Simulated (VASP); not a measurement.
# SbPd3 (Fm-3m) in VASP: single point with r2SCAN+D3(BJ)

Aim: the single point of SbPd3 with r2SCAN+D3(BJ).

Everything below comes from runs of VASP 6.6.1. Logs are shortened: lines on timing, memory, paths and dates and some standing lists are left out, and cuts for length are marked.

## Step 1: The crystal as given

It takes space group Fm-3m (No. 225, cubic). Conventional cell: a = 6.388 Å, b = 6.388 Å, c = 6.388 Å, α = 90.00°, β = 90.00°, γ = 90.00°. Around Sb (site symmetry m-3m) lie 8 Pd at 2.77 Å. Pd (site symmetry -43m) is surrounded by 4 Pd at 2.77 Å and 4 Sb at 2.77 Å. Pd (site symmetry m-3m) is surrounded by 8 Pd at 2.77 Å.

The cell comes from a database or a generator and needn't be the stable form of this composition.

## Step 2: Single point, r2SCAN+D3(BJ)

Contents of POSCAR:

```
SbPd3
1.0
    0.0000000000      3.1938781700      3.1938781700
    3.1938781700      0.0000000000      3.1938781700
    3.1938781700      3.1938781700      0.0000000000
Sb Pd
1 3
Direct
    0.5000000000      0.5000000000      0.5000000000
    0.7500000000      0.7500000000      0.7500000000
    0.2500000000      0.2500000000      0.2500000000
    0.0000000000      0.0000000000      0.0000000000
```

Contents of INCAR.step1:

```
SYSTEM = SbPd3
PREC = Accurate ; ENCUT = 520
ISMEAR = -1 ; SIGMA = 0.15
LREAL = .False. ; LASPH = .True.
NELM = 100 ; NBANDS = 26
GGA = PE ; ALGO = Normal
EDIFF = 1E-4 ; LWAVE = .True.
LCHARG = .False.
```

Contents of INCAR.step2:

```
SYSTEM = SbPd3
PREC = Accurate ; ENCUT = 520
EDIFF = 1E-7 ; ISMEAR = -1
SIGMA = 0.15 ; LREAL = .False.
LASPH = .True. ; NELM = 100
ALGO = Normal ; ISIF = 2
LWAVE = .False. ; LCHARG = .False.
METAGGA = R2SCAN ; LMIXTAU = .True.
IVDW = 12 ; VDW_S6 = 1.0
VDW_S8 = 0.78981345 ; VDW_A1 = 0.49484001
VDW_A2 = 5.73083694 ; NBANDS = 26
ISTART = 1
```

Contents of KPOINTS:

```
regular mesh
0
Gamma
  6 6 6
  0 0 0
```

Potentials or basis: VASP PAW PBE potentials, release 64 (Sb, Pd).

Run with:

```bash
> cat potpaw_PBE.64/Sb/POTCAR potpaw_PBE.64/Pd/POTCAR > POTCAR
> cp INCAR.step1 INCAR
> mpirun -np 1 vasp_std > vasp.out
> cp INCAR.step2 INCAR
> mpirun -np 1 vasp_std > vasp.out
```

OUTCAR:

```text
SYSTEM = SbPd3
   PREC = Accurate
   ENCUT = 520
   EDIFF = 1E-7
   ISMEAR = -1
   LREAL = .False.
   LASPH = .True.
   NELM = 100
   ISIF = 2
   METAGGA = R2SCAN
   IVDW = 12
   ISTART = 1
 IVDW          = 12

 ion  position               nearest neighbor table
   1  0.500  0.500  0.500-   2 2.77   3 2.77   3 2.77   3 2.77   3 2.77   2 2.77   2 2.77   2 2.77
                             4 3.19   4 3.19   4 3.19   4 3.19   4 3.19   4 3.19
   2  0.750  0.750  0.750-   1 2.77   4 2.77   1 2.77   1 2.77   1 2.77   4 2.77   4 2.77   4 2.77
                             3 3.19   3 3.19   3 3.19   3 3.19   3 3.19   3 3.19
   3  0.250  0.250  0.250-   1 2.77   4 2.77   4 2.77   4 2.77   4 2.77   1 2.77   1 2.77   1 2.77
                             2 3.19   2 3.19   2 3.19   2 3.19   2 3.19   2 3.19
   4  0.000  0.000  0.000-   2 2.77   3 2.77   2 2.77   2 2.77   2 2.77   3 2.77   3 2.77   3 2.77
                             1 3.19   1 3.19   1 3.19   1 3.19   1 3.19   1 3.19

  LATTYP: Found a face centered cubic cell.
 ALAT       =     6.3877563400

  Lattice vectors:

 A1 = (   0.0000000000,   3.1938781700,   3.1938781700)
 A2 = (   3.1938781700,   0.0000000000,   3.1938781700)
 A3 = (   3.1938781700,   3.1938781700,   0.0000000000)

Analysis of symmetry for initial positions (statically):
=====================================================================
 Subroutine PRICEL returns:
 Original cell was already a primitive cell.

 Routine SETGRP: Setting up the symmetry group for a
 face centered cubic supercell.

 Subroutine GETGRP returns: Found 48 space group operations
 (whereof 48 operations were pure point group operations)
 out of a pool of 48 trial point group operations.

The static configuration has the point symmetry O_h .

Analysis of symmetry for dynamics (positions and initial velocities):
=====================================================================
 Subroutine PRICEL returns:
 Original cell was already a primitive cell.

 Routine SETGRP: Setting up the symmetry group for a
 face centered cubic supercell.

 Subroutine GETGRP returns: Found 48 space group operations
 (whereof 48 operations were pure point group operations)
 out of a pool of 48 trial point group operations.

The dynamic configuration has the point symmetry O_h .

 Subroutine INISYM returns: Found 48 space group operations
 (whereof 48 operations are pure point group operations),
 and found     1 'primitive' translations

----------------------------------------------------------------------------------------

                                     Primitive cell

  volume of cell :      65.1606

  direct lattice vectors                    reciprocal lattice vectors
     0.000000000  3.193878170  3.193878170    -0.156549490  0.156549490  0.156549490
     3.193878170  0.000000000  3.193878170     0.156549490 -0.156549490  0.156549490
     3.193878170  3.193878170  0.000000000     0.156549490  0.156549490 -0.156549490

  length of vectors
     4.516825825  4.516825825  4.516825825     0.271151671  0.271151671  0.271151671

  position of ions in fractional coordinates (direct lattice)
     0.500000000  0.500000000  0.500000000
     0.750000000  0.750000000  0.750000000
     0.250000000  0.250000000  0.250000000
     0.000000000  0.000000000  0.000000000

  ion indices of the primitive-cell ions
   primitive index   ion index
                 1           1
                 2           2
                 3           3
                 4           4

----------------------------------------------------------------------------------------

 KPOINTS: regular mesh

Automatic generation of k-mesh.
 Grid dimensions read from file:
 generate k-points for:    6    6    6

 Generating k-lattice:

  Cartesian coordinates                     Fractional coordinates (reciprocal lattice)
    -0.026091582  0.026091582  0.026091582     0.166666667  0.000000000  0.000000000
     0.026091582 -0.026091582  0.026091582     0.000000000  0.166666667  0.000000000
     0.026091582  0.026091582 -0.026091582     0.000000000  0.000000000  0.166666667

  Length of vectors
     0.045191945  0.045191945  0.045191945

  Shift w.r.t. Gamma in fractional coordinates (k-lattice)
     0.000000000  0.000000000  0.000000000

 Subroutine IBZKPT returns following result:
 ===========================================

 Found     16 irreducible k-points:

 Following reciprocal coordinates:
            Coordinates               Weight
  0.000000  0.000000  0.000000      1.000000
  0.166667  0.000000  0.000000      8.000000
  0.333333  0.000000  0.000000      8.000000
  0.500000  0.000000  0.000000      4.000000
  0.166667  0.166667  0.000000      6.000000
  0.333333  0.166667  0.000000     24.000000
[... 8 lines left out ...]
 -0.333333  0.333333  0.166667     24.000000
 -0.333333  0.500000  0.166667     12.000000
   k-points           NKPTS =     16   k-points in BZ     NKDIM =     16   number of bands    NBANDS=     26
   number of dos      NEDOS =    301   number of ions     NIONS =      4
   total plane-waves  NPLWV =  46656
   dimension x,y,z NGX =    36 NGY =   36 NGZ =   36
   dimension x,y,z NGXF=    72 NGYF=   72 NGZF=   72
   ions per type =               1   3
   NGX,Y,Z   is equivalent  to a cutoff of  13.25, 13.25, 13.25 a.u.
   NGXF,Y,Z  is equivalent  to a cutoff of  26.50, 26.50, 26.50 a.u.
 SYSTEM =  SbPd3
   PREC   = accura    normal or accurate (medium, high low for compatibility)
   ISTART =      1    job   : 0-new  1-cont  2-samecut
   ICHARG =      0    charge: 1-file 2-atom 10-const
   ISPIN  =      1    spin polarized calculation?
   LNONCOLLINEAR =      F non collinear calculations
   LSORBIT =      F    spin-orbit coupling
   LASPH  =      T    aspherical Exc in radial PAW
   ENCUT  =  520.0 eV  38.22 Ry    6.18 a.u.   8.40  8.40  8.40*2*pi/ulx,y,z
   NELM   =    100;   NELMIN=  2; NELMDL=  0     # of ELM steps
   EDIFF  = 0.1E-06   stopping-criterion for ELM
   LREAL  =      F    real-space projection
   EDIFFG = 0.1E-05   stopping-criterion for IOM
   NSW    =      0    number of steps for IOM
   IBRION =     -1    ionic relax: 0-MD 1-quasi-New 2-CG
   NFREE  =      0    steps in history (QN), initial steepest desc. (CG)
   ISIF   =      2    stress and relaxation
   ISYM   =      2    0-nonsym 1-usesym 2-fastsym
   POTIM  = 0.5000    time-step for ionic-motion
   TEBEG  =    0.0;   TEEND  =   0.0 temperature during run
   PSTRESS=    0.0 pullay stress
   NELECT =      35.0000    total number of electrons
   NUPDOWN=      -1.0000    fix difference up-down
   EMIN   =  10.00;   EMAX   =-10.00  energy-range for DOS
   EFERMI =   0.00;   METHOD = LEGACY
   ISMEAR =    -1;   SIGMA  =   0.15  broadening in eV -4-tet -1-fermi 0-gaus
   EFERMI_NEDOS =   21; number of points for ismear=-14 and -15
   IALGO  =     38    algorithm
   IMIX   =      4    mixing-type and parameters
     AMIX     =   0.40;   BMIX     =  1.00
     AMIX_MAG =   1.60;   BMIX_MAG =  1.00
  volume/ion in A,a.u.               =      16.29       109.93
  Fermi-wavevector in a.u.,A,eV,Ry     =   1.330768  2.514788 24.095166  1.770945
  Thomas-Fermi vector in A             =   2.459830
   LORBIT       =      0    0 simple, 1 ext, 2 COOP (PROOUT), +10 PAW based schemes
   METAGGA = R2SCAN    functional components
   LHFCALC =     F    Hartree Fock is set to
   AEXX    =    0.0000 exact exchange contribution
   IVDW    =    12    specifies the selected vdW correction
   LEPSILON=     F    determine dielectric tensor
   LRPA    =     F    only Hartree local field effects (RPA)
 non-spin polarized calculation
  energy-cutoff  :      520.00
  volume of cell :       65.16
 maximum number of plane-waves:      1807
 NGX is ok and might be reduce to    36
   NGX = 17   NGY = 17   NGZ = 17

 number of electron      34.9999996 magnetization

 Free energy of the ion-electron system (eV)
  ---------------------------------------------------
  ext. energy  EPLUGINS =         0.00000000
  ---------------------------------------------------
  free energy    TOTEN  =       -96.09508254 eV

  energy without entropy =      -95.94643058  energy(sigma->0) =      -96.02075656

 E-fermi :  10.6917     XC(G=0): -13.4498

 val. band max:       10.6401216126   @ k =   0.5000   0.3333   0.1667
 cond. band min:      10.7240568956   @ k =   0.5000   0.3333   0.1667
 fundamental gap:      0.0839352831
 Fermi energy:        10.6917420668

 k-point     1 :       0.0000    0.0000    0.0000
  band No.  band energies     occupation
      1      -1.3662      2.00000
      2       5.2024      2.00000
      3       5.2024      2.00000
      4       5.2024      2.00000
      5       5.7268      2.00000
      6       5.7268      2.00000
[... 18 lines left out ...]
     25      18.6090      0.00000
     26      18.6090      0.00000

 k-point     2 :       0.1667    0.0000    0.0000
  band No.  band energies     occupation
      1      -1.1212      2.00000
      2       4.9364      2.00000
      3       5.1208      2.00000
      4       5.1208      2.00000
      5       6.0578      2.00000
      6       6.0578      2.00000
[... 18 lines left out ...]
     25      18.8483      0.00000
     26      18.8483      0.00000

 k-point     3 :       0.3333    0.0000    0.0000
  band No.  band energies     occupation
      1      -0.5436      2.00000
      2       4.4205      2.00000
      3       5.1539      2.00000
      4       5.1539      2.00000
      5       6.5174      2.00000
      6       6.5174      2.00000
[... 18 lines left out ...]
     25      19.9839      0.00000
     26      19.9839      0.00000

 k-point     4 :       0.5000    0.0000    0.0000
  band No.  band energies     occupation
      1      -0.1833      2.00000
      2       4.0413      2.00000
      3       5.2256      2.00000
      4       5.2256      2.00000
      5       6.5748      2.00000
      6       6.6239      2.00000
[... 18 lines left out ...]
     25      21.3140      0.00000
     26      21.3140      0.00000

 k-point     5 :       0.1667    0.1667    0.0000
  band No.  band energies     occupation
      1      -1.0450      2.00000
      2       4.4904      2.00000
      3       5.4302      2.00000
      4       5.4302      2.00000
      5       5.9051      2.00000
      6       6.1790      2.00000
[... 18 lines left out ...]
     25      19.9760      0.00000
     26      20.5261      0.00000

 k-point     6 :       0.3333    0.1667    0.0000
  band No.  band energies     occupation
      1      -0.5939      2.00000
      2       4.2172      2.00000
      3       5.4692      2.00000
      4       5.5157      2.00000
      5       6.2833      2.00000
      6       6.5523      2.00000
[... 195 lines left out ...]
 k-point    13 :       0.5000    0.5000    0.0000
  band No.  band energies     occupation
      1      -0.0283      2.00000
      2       4.1516      2.00000
      3       5.7723      2.00000
      4       6.2053      2.00000
      5       6.5863      2.00000
      6       6.5863      2.00000
[... 18 lines left out ...]
     25      21.7834      0.00000
     26      21.9974      0.00000

 k-point    14 :       0.5000    0.3333    0.1667
  band No.  band energies     occupation
      1      -0.2257      2.00000
      2       4.2330      2.00000
      3       5.4962      2.00000
      4       5.5816      2.00000
      5       6.2901      2.00000
      6       6.5986      2.00000
[... 18 lines left out ...]
     25      21.3586      0.00000
     26      22.1807      0.00000

 k-point    15 :      -0.3333    0.3333    0.1667
  band No.  band energies     occupation
      1      -0.0314      2.00000
      2       4.6023      2.00000
      3       4.9416      2.00000
      4       5.6970      2.00000
      5       6.2682      2.00000
      6       6.7293      2.00000
[... 18 lines left out ...]
     25      20.7078      0.00000
     26      21.9661      0.00000

 k-point    16 :      -0.3333    0.5000    0.1667
  band No.  band energies     occupation
      1       0.0110      2.00000
      2       4.4666      2.00000
      3       5.1864      2.00000
      4       6.0257      2.00000
      5       6.3650      2.00000
      6       6.6890      2.00000
[... 18 lines left out ...]
     25      21.6468      0.00000
     26      22.0276      0.00000

------------------------ aborting loop because EDIFF is reached ----------------------------------------

 Edisp (eV)   -1.26188

 E8    (eV) :    -0.4476

  FORCE on cell =-STRESS in cart. coord.  units (eV):
  Direction    XX          YY          ZZ          XY          YZ          ZX
  --------------------------------------------------------------------------------------
  -------------------------------------------------------------------------------------
  Total      -1.13700    -1.13700    -1.13700     0.00000     0.00000    -0.00000
  in kB     -27.95679   -27.95679   -27.95679     0.00000     0.00000    -0.00000
  external pressure =      -27.96 kB  Pullay stress =        0.00 kB

 VOLUME and BASIS-vectors are now :
 -----------------------------------------------------------------------------
  energy-cutoff  :      520.00
  volume of cell :       65.16
      direct lattice vectors                 reciprocal lattice vectors
     0.000000000  3.193878170  3.193878170    -0.156549490  0.156549490  0.156549490
     3.193878170  0.000000000  3.193878170     0.156549490 -0.156549490  0.156549490
     3.193878170  3.193878170  0.000000000     0.156549490  0.156549490 -0.156549490

 POSITION                                       TOTAL-FORCE (eV/Angst)
 -----------------------------------------------------------------------------------
      3.19388      3.19388      3.19388         0.000000      0.000000      0.000000
      4.79082      4.79082      4.79082        -0.000000     -0.000000     -0.000000
      1.59694      1.59694      1.59694         0.000000      0.000000      0.000000
      0.00000      0.00000      0.00000         0.000000      0.000000      0.000000
 -----------------------------------------------------------------------------------
    total drift:                                0.000000      0.000000      0.000000

  FREE ENERGIE OF THE ION-ELECTRON SYSTEM (eV)
  ---------------------------------------------------
  free  energy   TOTEN  =       -97.3569625350 eV

  energy  without entropy=      -97.2083105727  energy(sigma->0) =      -97.28263655
```

It took 3.6 min on 1 thread of Intel Xeon 8259CL, shared host; peak memory 0.23 GiB.

Results:

```yaml
Free_energy: -97.3570 eV
Pressure: -2.8 GPa
Band_gap_on_the_k_mesh: none (metal or under the smearing width)
Dispersion_energy_per_atom: -0.315 eV
```

Levels at points of the mesh, in eV from the Fermi level:
| k point | band 14 | band 15 | band 16 | band 17 | band 18 | band 19 | band 20 | band 21 |
| --- | --- | --- | --- | --- | --- | --- | --- | --- |
| (0.00, 0.00, 0.00) | -1.56 | -1.39 | -1.39 | 0.36 | 2.49 | 2.49 | 2.49 | 5.68 |
| (0.50, 0.00, 0.00) | -1.62 | -1.45 | -1.45 | -1.15 | 1.87 | 2.53 | 2.53 | 4.60 |
| (0.50, 0.50, 0.00) | -1.75 | -1.70 | -1.61 | -1.07 | -1.07 | -1.05 | 2.57 | 4.26 |

Caveat: three body term missing; the PAW data sets were made with another functional, which shifts forces and pressure a little; pairwise dispersion overbinds metals, which lowers pressure and volume.
